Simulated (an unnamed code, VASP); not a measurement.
# AlP in two plane-wave programs

Aim: how closely do two programs agree when they are given the same cell, functional and k mesh? The cell is taken from a series of runs on this material, whose earlier steps may have relaxed, scaled, displaced or heated it; both programs get it as it stands.

Calculated with the unnamed code; plane waves, with VASP 6.6.1 beside it; HSE06.

## 1. The starting structure

The structure is cubic, space group F-43m (No. 216). The conventional cell has a = 5.451 Å, b = 5.451 Å, c = 5.451 Å, α = 90.00°, β = 90.00°, γ = 90.00°. Al has 4 P at 2.36 Å nearest. P has 4 Al at 2.36 Å nearest. Farther neighbours are not listed.

## 2. VASP: single point, HSE06

With cell and atoms fixed, the geometry can't cause a difference; cores, projectors, grids and the points listed under the comparison can.

Lines of VASP's logs that name or quote its potential files are left out.

The run reads the wave functions of an earlier VASP run, which isn't shown here.

Input file INCAR:

```
SYSTEM = AlP
PREC = Accurate
ENCUT = 400
EDIFF = 1E-06
NELM = 100
ISMEAR = 0
SIGMA = 0.02
LREAL = .FALSE.
ALGO = Normal
LHFCALC = .TRUE.
AEXX = 0.25
GGA = PE
HFSCREEN = 0.208
LASPH = .TRUE.
NBANDS = 10
PRECFOCK = Fast
LORBIT = 11
LWAVE = .FALSE.
LCHARG = .FALSE.
KPAR = 8
ISIF = 2
```

Input file POSCAR:

```
AlP
1.0
    0.0000000000      2.7255000000      2.7255000000
    2.7255000000      0.0000000000      2.7255000000
    2.7255000000      2.7255000000      0.0000000000
Al P
1 1
Direct
    0.0000000000      0.0000000000      0.0000000000
    0.2500000000      0.2500000000      0.2500000000
```

Input file KPOINTS:

```
Automatic mesh
0
Gamma
6 6 6
0 0 0
```

Potentials, in the order of the species: Al and P (PBE family, release 64).

On the command line:

```console
$ mpirun -np 8 vasp_std
```

Numbers of over 12 decimals in the logs are rounded to 6 here.

Log:

```text
[banner, memory and clock lines left out]
running    8 mpi-ranks, on    1 nodes
 distrk:  each k-point on    1 cores,    8 groups
 distr:  one band on    1 cores,    1 groups

 POSCAR found type information on POSCAR AlP
 POSCAR found :  2 types and       2 ions
|                                                                             |
|           W    W    AA    RRRRR   N    N  II  N    N   GGGG   !!!           |
|           W    W   A  A   R    R  NN   N  II  NN   N  G    G  !!!           |
|           W    W  A    A  R    R  N N  N  II  N N  N  G       !!!           |
|           W WW W  AAAAAA  RRRRR   N  N N  II  N  N N  G  GGG   !            |
|           WW  WW  A    A  R   R   N   NN  II  N   NN  G    G                |
|           W    W  A    A  R    R  N    N  II  N    N   GGGG   !!!           |
|                                                                             |
|     For optimal performance we recommend to set                             |
|       NCORE = 2 up to number-of-cores-per-socket                            |
|     NCORE specifies how many cores store one orbital (NPAR=cpu/NCORE).      |
|     This setting can greatly improve the performance of VASP for DFT.       |
|     The default, NCORE=1 might be grossly inefficient on modern             |
|     multi-core architectures or massively parallel machines. Do your        |
|     Unfortunately you need to use the default for GW and RPA                |
|     calculations (for HF NCORE is supported but not extensively tested      |
|     yet).                                                                   |
|                                                                             |

 LDA part: xc-table for (Slater+PW92), standard interpolation
 found WAVECAR, reading the header
 POSCAR, INCAR and KPOINTS ok, starting setup
 FFT: planning ... GRIDC
 FFT: planning ... GRID_SOFT
 FFT: planning ... GRID
 reading WAVECAR
 the WAVECAR file was read successfully
 initial charge from wavefunction
 entering main loop
       N       E                     dE             d eps       ncg     rms          rms(c)
DAV:   1    -0.119947985749E+02   -0.11995E+02   -0.52203E-01   404   0.374E+00    0.883E+00
DAV:   2    -0.119974431723E+02   -0.26446E-02   -0.70731E-03   380   0.583E-01    0.572E+00
DAV:   3    -0.119969045040E+02    0.53867E-03   -0.24336E-04   386   0.106E-01    0.347E+00
DAV:   4    -0.119966917909E+02    0.21271E-03   -0.46603E-05   374   0.402E-02    0.203E+00
DAV:   5    -0.119966192768E+02    0.72514E-04   -0.17970E-05   392   0.241E-02    0.116E+00
DAV:   6    -0.119965943187E+02    0.24958E-04   -0.59444E-06   364   0.149E-02    0.665E-01
DAV:   7    -0.119965856725E+02    0.86462E-05   -0.20460E-06   336   0.858E-03    0.379E-01
DAV:   8    -0.119965829974E+02    0.26751E-05   -0.56707E-07   202   0.499E-03    0.222E-01
DAV:   9    -0.119965822814E+02    0.71603E-06   -0.33217E-07   172   0.395E-03
   1 F= -.11996582E+02 E0= -.11996582E+02  d E =-.140056E-13
```

Hardware: 8 MPI ranks of AMD EPYC 7R13 (Zen 3), shared host.

Parts of OUTCAR (step 2):

```text
ion  position               nearest neighbor table
   1  0.000  0.000  0.000-   2 2.36   2 2.36   2 2.36   2 2.36
   2  0.250  0.250  0.250-   1 2.36   1 2.36   1 2.36   1 2.36

  LATTYP: Found a face centered cubic cell.
 ALAT       =     5.4510000000

 Subroutine GETGRP returns: Found 24 space group operations
 (whereof 24 operations were pure point group operations)

The static configuration has the point symmetry T_d .

 Found     16 irreducible k-points:

   k-points           NKPTS =     16   k-points in BZ     NKDIM =    216   number of bands    NBANDS=     10

   dimension x,y,z NGX =    28 NGY =   28 NGZ =   28
   dimension x,y,z NGXF=    56 NGYF=   56 NGZF=   56

   ENCUT  =  400.0 eV  29.40 Ry    5.42 a.u.   6.29  6.29  6.29*2*pi/ulx,y,z

   NELECT =       8.0000    total number of electrons

 k-points in reciprocal lattice and weights: Automatic mesh
   0.00000000  0.00000000  0.00000000       0.005
   0.16666667  0.00000000  0.00000000       0.037
   0.33333333  0.00000000  0.00000000       0.037
   0.50000000  0.00000000  0.00000000       0.019
   0.16666667  0.16666667  0.00000000       0.028
   0.33333333  0.16666667  0.00000000       0.111
   0.50000000  0.16666667  0.00000000       0.111
  -0.33333333  0.16666667  0.00000000       0.111
  -0.16666667  0.16666667  0.00000000       0.056
[...]
-0.33333333  0.33333333  0.16666667       0.111
  -0.33333333  0.50000000  0.16666667       0.056

  exchange ACFDT corr.  =         0.00000000  see jH, gK, PRB 81, 115126

 average (electrostatic) potential at core
       1 -71.0655       2 -78.9972

 E-fermi :   4.2460

 k-point     1 :       0.0000    0.0000    0.0000
  band No.  band energies     occupation
      1      -8.6543      2.00000
      2       4.1498      2.00000
      3       4.1498      2.00000
      4       4.1498      2.00000
      5       8.4210      0.00000
      6       9.6491      0.00000
      7       9.6491      0.00000
      8       9.6491      0.00000
      9      14.1764      0.00000
    ...

 k-point     2 :       0.1667    0.0000    0.0000
  band No.  band energies     occupation
      1      -8.3167      2.00000
      2       2.1351      2.00000
      3       3.8859      2.00000
      4       3.8859      2.00000
      5       8.7025      0.00000
      6      10.1199      0.00000
      7      10.1199      0.00000
      8      10.8441      0.00000
      9      13.4650      0.00000
    ...

 k-point     3 :       0.3333    0.0000    0.0000
  band No.  band energies     occupation
      1      -7.4352      2.00000
      2      -0.6312      2.00000
      3       3.4723      2.00000
      4       3.4723      2.00000
      5       8.0770      0.00000
      6      10.1581      0.00000
      7      10.1581      0.00000
      8      13.2101      0.00000
      9      14.4826      0.00000
    ...

  Total        0.2632291      0.2632291      0.2632291     -0.0000000      0.0000000     -0.0000000
  in kB       10.4153996     10.4153996     10.4153996     -0.0000000      0.0000000     -0.0000000
  external PRESSURE =      10.4153996 kB  Pullay stress =       0.0000000 kB

  energy-cutoff  :      400.00
  volume of cell :       40.49
      direct lattice vectors                 reciprocal lattice vectors
     0.000000000  2.725500000  2.725500000    -0.183452578  0.183452578  0.183452578
     2.725500000  0.000000000  2.725500000     0.183452578 -0.183452578  0.183452578
     2.725500000  2.725500000  0.000000000     0.183452578  0.183452578 -0.183452578

 POSITION                                       TOTAL-FORCE (eV/Angst)
 -----------------------------------------------------------------------------------
      0.00000      0.00000      0.00000         0.000000      0.000000      0.000000
      1.36275      1.36275      1.36275        -0.000000     -0.000000     -0.000000
 -----------------------------------------------------------------------------------
    total drift:                                0.000000     -0.000001     -0.000000

  FREE ENERGIE OF THE ION-ELECTRON SYSTEM (eV)
  ---------------------------------------------------
  free  energy   TOTEN  =       -11.9965822814 eV

  energy  without entropy=      -11.9965822814  energy(sigma->0) =      -11.99658228

 total charge
# of ion       s       p       d       tot
------------------------------------------
    1        0.450   0.404   0.000   0.854
    2        1.005   1.619   0.000   2.624
--------------------------------------------------
tot          1.456   2.022   0.000   3.478

[... 3 further parts left out ...]
```

The run ends at a pressure of 1.04 GPa.

## 3. The unnamed code: single point, HSE06

The unnamed code runs on its default PAW (the set named soft_2) files.

The same cell, functional, mesh and smearing now go to the unnamed code, which takes its cutoff from its data sets.

Input file input.yaml:

```yaml
crystal:
  lattice:
    - [0.0, 2.7255, 2.7255]
    - [2.7255, 0.0, 2.7255]
    - [2.7255, 2.7255, 0.0]
  atoms:
    - { symbol: Al, position: [0.0, 0.0, 0.0] }
    - { symbol: P, position: [0.25, 0.25, 0.25] }
kpoints:
  mp_grid: { grid: [6, 6, 6] }
  band_path:
    path:
      - [0.0, 0.0, 0.0]
      - [-0.5, -0.5, 0.0]
      - [-0.375, -0.375, 0.25]
      - [-0.375, 0.0, 0.375]
      - [0.0, 0.0, 0.5]
      - [-0.5, -0.25, 0.25]
    npoints: 1
hamiltonian:
  xc: hse06
scf:
  occupations: { method: gaussian, width: 0.02 }
  n_extra_bands: 5
output:
  eigenvalues: true
  populations: true
```

On the command line:

```console
$ dft run input.yaml --threads 8 --pin off --max-ram 16384MiB --backend cpu --events-out ev --progress --plain --runs-dir out
```

Log:

```text
scf.n_extra_bands = 5 over 4 filled bands (N_el = 8.0): the run solves 9 bands
Engine: dft, aarch64-unknown-linux-gnu
Pseudopotentials: kind: paw
Pseudopotential: Al, paw, valence charge 3, recommended cutoff 420 eV (normal), Al.paw
Pseudopotential: P, paw, valence charge 5, recommended cutoff 420 eV (normal), P.paw
Functional definition: HSE06
  parameter a = 0.25
  parameter omega = 0.11/bohr
  exchange = pbe_x - a*pbe_x_sr(omega) + a*exact_x_sr(omega)
  correlation = pbe_c
Crystal: 2 atoms, lattice volume = 40.492 Å³
Basis set: ecut = 420 eV, 749 PW (Γ)
Bands: 9, of which v1, the nominal top of the filled ones, is band 4 counted from 1 (3 counted from 0)
Symmetry: 24 space group operations
Space group: F-43m (ITA 216), of the structure as read, at distance tolerance 3.4e-5 Å
k-points: 16 of 216 (time reversal used)
Non-local potential: Al, projectors of the file, l = 0: 2, l = 1: 2, l = 2: 1
Non-local potential: P, projectors of the file, l = 0: 2, l = 1: 2, l = 2: 2
PAW form: soft (Blöchl's): semilocal exchange-correlation on the pseudo side does not see the compensation charge
PAW frozen core: Al, regenerated for the run's functional, and the local potential with it (the file was generated under x = pbe(κ = 0.804, μ = 0.219515), c = pbe(β = 0.066725))
PAW frozen core: P, regenerated for the run's functional, and the local potential with it (the file was generated under x = pbe(κ = 0.804, μ = 0.219515), c = pbe(β = 0.066725))
PAW one-centre angular grid: Al, 110 points (default); XC on 64 Gauss nodes
PAW one-centre angular grid: P, 110 points (default); XC on 64 Gauss nodes
Initial density: superposition of atomic densities (neutral atoms: chi_scale 0, normalization atom), corrected by the library's trained network
Initial wavefunctions: pseudopotential atomic-orbital guess
Functional: x = pbe(κ = 0.804, μ = 0.219515), c = pbe(β = 0.066725), warm-up for x = pbe(κ = 0.804, μ = 0.219515) + 0.25 (exact − pbe) at short range (hse, ω = 0.207870 Å⁻¹), c = pbe(β = 0.066725); HSE06 as pw.x's `hse` composes it (authors' and Libxc's form: `xc: wpbeh`)
SCF iter   1: F=—  HF=-1294.418018 eV  |F-HF|=—  |Δ(HF+E_count)|=         —  Δρ=1.18e-3  dr2=9.80e-4  ethr=1.77e-3  ⟨swp⟩=9.5  Hψ=803  notcnv=0
preconditioner: auto → none  [insulator: Δε(μ)=1.548 eV  Ē_g=10.774 eV  σ=0.020 eV  W_gap=1.00  n_scr=8 (ndim 8)  ℏωp=16.5 eV  f_vac=0.000  D(μ)=0.00/eV (n_scr^D=0)]
iter 2 solved again at ethr=5.18e-7 eV; its pass at ethr=1.22e-5 eV (dr2=4.14e-5 eV) is discarded
SCF iter   2: F=-1294.417959 eV  HF=-1294.417917 eV  |F-HF|=4.17e-5  |Δ(HF+E_count)|=   1.01e-4  Δρ=3.50e-4  dr2=4.19e-5  ethr=5.18e-7  ⟨swp⟩=2.6  Hψ=645  notcnv=0  defer=5
SCF 1 stopped early in 2 iterations: F = -1294.417959 eV  dr2 = 4.19e-5
  greatest PAW one-centre occupation: 0.780 electrons in one spin orbital (limit 2), on the P atom at site 1 (counted from 0), in its partial waves of l = 0
Initial density: handed on by an earlier stage of this run
Initial wavefunctions: those handed on with the density
Functional: x = pbe(κ = 0.804, μ = 0.219515) + 0.25 (exact − pbe) at short range (hse, ω = 0.207870 Å⁻¹), c = pbe(β = 0.066725); HSE06 as pw.x's `hse` composes it (authors' and Libxc's form: `xc: wpbeh`)
Exchange kernel: α = 0.2500, screened, ω = 0.2079 Å⁻¹, Wigner–Seitz truncation, v(0) = 1046.4282 eV·Å³, q-mesh 6×6×6, nearest image of the exchange supercell L = 23.13 Å, pair-density grid 15×15×15, without the augmentation charges, whose exchange is taken in its separable form by FFT convolution over the k-point mesh (sized by the pseudopotential files, 24×24×24 at the most), smooth part of the exact exchange by density-matrix convolution
Frozen-core exchange: fock
SCF iter   1: F=—  HF=-1295.437313 eV  |F-HF|=—  |Δ(HF+E_count)|=         —  Δρ=2.36e-3  dr2=2.07e-3  ethr=5.24e-6  ⟨swp⟩=7.0  Hψ=731  notcnv=0
preconditioner: auto → none  [insulator: Δε(μ)=2.224 eV  Ē_g=12.258 eV  σ=0.020 eV  W_gap=1.00  n_scr=8 (ndim 8)  ℏωp=16.5 eV  f_vac=0.000  D(μ)=0.00/eV (n_scr^D=0)]
SCF iter   2: F=—  HF=-1295.436361 eV  |F-HF|=—  |Δ(HF+E_count)|=   9.53e-4  Δρ=1.10e-3  dr2=5.29e-4  ethr=5.24e-6  ⟨swp⟩=3.0  Hψ=323  notcnv=0
SCF iter   3: F=—  HF=-1295.438066 eV  |F-HF|=—  |Δ(HF+E_count)|=   1.70e-3  Δρ=4.15e-4  dr2=6.98e-5  ethr=4.06e-6  ⟨swp⟩=3.2  Hψ=285  notcnv=0  defer=1
SCF iter   4: F=—  HF=-1295.438044 eV  |F-HF|=—  |Δ(HF+E_count)|=   2.20e-5  Δρ=5.53e-5  dr2=4.28e-6  ethr=7.73e-7  ⟨swp⟩=2.1  Hψ=215  notcnv=0  defer=1
SCF iter   5: F=-1295.438067 eV  HF=-1295.438068 eV  |F-HF|=4.08e-7  |Δ(HF+E_count)|=   2.39e-5  Δρ=5.37e-5  dr2=1.10e-6  ethr=1.12e-8  ⟨swp⟩=4.1  Hψ=416  notcnv=0
SCF 2 stopped early in 5 iterations: F = -1295.438067 eV  dr2 = 1.10e-6
  greatest PAW one-centre occupation: 0.775 electrons in one spin orbital (limit 2), on the P atom at site 1 (counted from 0), in its partial waves of l = 0
hybrid outer 1: dexx = +2.191e-3 eV, tail = 3.08e-6 eV
Exchange kernel: α = 0.2500, screened, ω = 0.2079 Å⁻¹, Wigner–Seitz truncation, v(0) = 1046.4282 eV·Å³, q-mesh 6×6×6, nearest image of the exchange supercell L = 23.13 Å, pair-density grid 15×15×15, without the augmentation charges, whose exchange is taken in its separable form by FFT convolution over the k-point mesh (sized by the pseudopotential files, 24×24×24 at the most), smooth part of the exact exchange by density-matrix convolution
Frozen-core exchange: fock
SCF iter   1: F=—  HF=-1295.438080 eV  |F-HF|=—  |Δ(HF+E_count)|=         —  Δρ=1.11e-5  dr2=4.16e-8  ethr=1.93e-7  ⟨swp⟩=4.9  Hψ=391  notcnv=0
preconditioner: auto → none  [insulator: Δε(μ)=2.256 eV  Ē_g=12.265 eV  σ=0.020 eV  W_gap=1.00  n_scr=8 (ndim 8)  ℏωp=16.5 eV  f_vac=0.000  D(μ)=0.00/eV (n_scr^D=0)]
iter 2 solved again at ethr=2.86e-11 eV; its pass at ethr=5.04e-10 eV (dr2=2.29e-9 eV) is discarded
SCF iter   2: F=-1295.438080 eV  HF=-1295.438080 eV  |F-HF|=5.01e-10  |Δ(HF+E_count)|=   6.01e-9  Δρ=3.50e-6  dr2=4.13e-9  ethr=2.86e-11  ⟨swp⟩=2.6  Hψ=559  notcnv=0  defer=2
SCF 3 converged in 2 iterations: F = -1295.438080 eV  dr2 = 4.13e-9
hybrid outer 2: dexx = +1.661e-8 eV, tail = 8.98e-9 eV, Δε = 1.30e-3 eV (about 1.18e-4 eV left of the loop's levels)
NSCF: frozen V_eff on 6 k-points
hybrid SCF converged: 2 outer / 7 inner (+2 warm-up), last move |dexx| = 1.66e-8 eV, tail = 8.98e-9 eV
Stability not checked: this state was not tested for a lower state beside it, because the functional holds exact exchange (a hybrid, or Hartree-Fock), whose exchange loop this test does not read (fock_operator; see scf.lower_state_search)
Free energy (F): -1295.438080 eV
Frozen-core exchange: fock
Harris-Foulkes:  -1295.438080 eV  (|F-HF|=5.01e-10)
Internal energy: -1295.438080 eV  (E = F + TS)
E sigma→0 (E₀):  -1295.438080 eV
Fermi energy:    5.748182 eV
--- Per-component energies (eV) ---
  E_band       = -2.260908
  E_kinetic    = 94.220303
  E_local      = -81.317620  (includes V_loc(G=0)·N_el)
  E_nonlocal   = 43.921739
  E_hartree    = 24.986023
  E_xc         = -83.106088
  E_vxc        = -73.706977  (∫ρ·V_xc dr)
  E_exx        = -11.891986  (= α·E_x^exact, valence–valence)
  E_paw        = -1044.456038  (= ΣΔE_a)
  E_vpaw       = -11.566569  (= ΣTr[D̂ρ^β])
  E_aug_tail   = 0.000001  (compensation charges beyond the density's cutoff)
  E_ewald      = -237.673915
  E_core_change = -0.120500  (= ΣΔE_core)
  E_smearing   = -0.000000  (= −TS)
  E_closure    = -0.000000  (closes the sum)
  Σ components = -1295.438080   (vs F -1295.438080, Δ=2.27e-13)
--- Band table (eV; the first three rows and the last of 16) ---
  k-point 0: bands = ["-8.1602", "4.6201", "4.6201", "4.6201", "8.9152", "10.1361", "10.1361", "10.1361", "14.5783"]
  k-point 1: bands = ["-7.8234", "2.6146", "4.3585", "4.3585", "9.1937", "10.6024", "10.6024", "11.3256", "13.8832"]
  k-point 2: bands = ["-6.9440", "-0.1450", "3.9480", "3.9480", "8.5674", "10.6283", "10.6283", "13.6811", "14.9057"]
  k-point 15: bands = ["-5.5050", "-0.9315", "1.4295", "1.7187", "8.7119", "9.8365", "13.4202", "13.8038", "17.2682"]
--- Löwdin populations: 2 sites ---
  site symbol       q [e]
     0     Al      2.5712
     1      P      5.3660
  spilling = 0.007846 (of n_electrons = 8.000000)
```

Elapsed: 5.3 s, on 8 threads of Arm Neoverse V2, shared host; peak memory 0.92 GiB.

In the SCF lines HF is the Harris–Foulkes energy and dr2 the Hartree energy of the density residual, in eV; the loop may stop once dr2 is under the threshold and the program's other checks hold. Hψ counts applications of the Hamiltonian.

## 4. Differences

Known differences besides the potentials themselves: exact exchange at q = 0 is treated differently, which shows on coarse meshes; VASP keeps PBE cores, the unnamed code makes them for the functional; the cutoff is 420 eV in the unnamed code and 400 eV in VASP; VASP takes a coarser grid for exact exchange (PRECFOCK = Fast). Total energies have different zeros and are not compared.

Compared:

| quantity | unnamed code | VASP | difference |
| --- | --- | --- | --- |
| gap on the k mesh (eV) | 2.256 | 2.258 | -0.002 |

A gap on the mesh is an upper bound, since the band edges may lie between its points.

## 5. What came out

```yaml
difference_in_gap_on_the_k_mesh_single_point_hse06: -0.0019 eV
```

In words: The difference in gap on the k mesh is -0.0019 eV (single point, HSE06), within the 0.08 eV picked in this series as the mark of a large difference. Such differences can come from data sets, numerical settings and the points named under the comparisons, not from the functional's error against experiment.

[Lines on the potential files, build, host, timing and source positions are cut from VASP's logs without a mark.]

[Logs are printed without paths, hosts, clocks, repeated set-up lines and the standing remarks that a program may print on its own settings, such as how far it seeks lower states.]

[Hosts, paths, dates, database ids (printed as entryN), source tags and the programs' standing remarks are cut or masked in the printed files.]

[VASP runs that did not converge can be left out without a line of their own.]
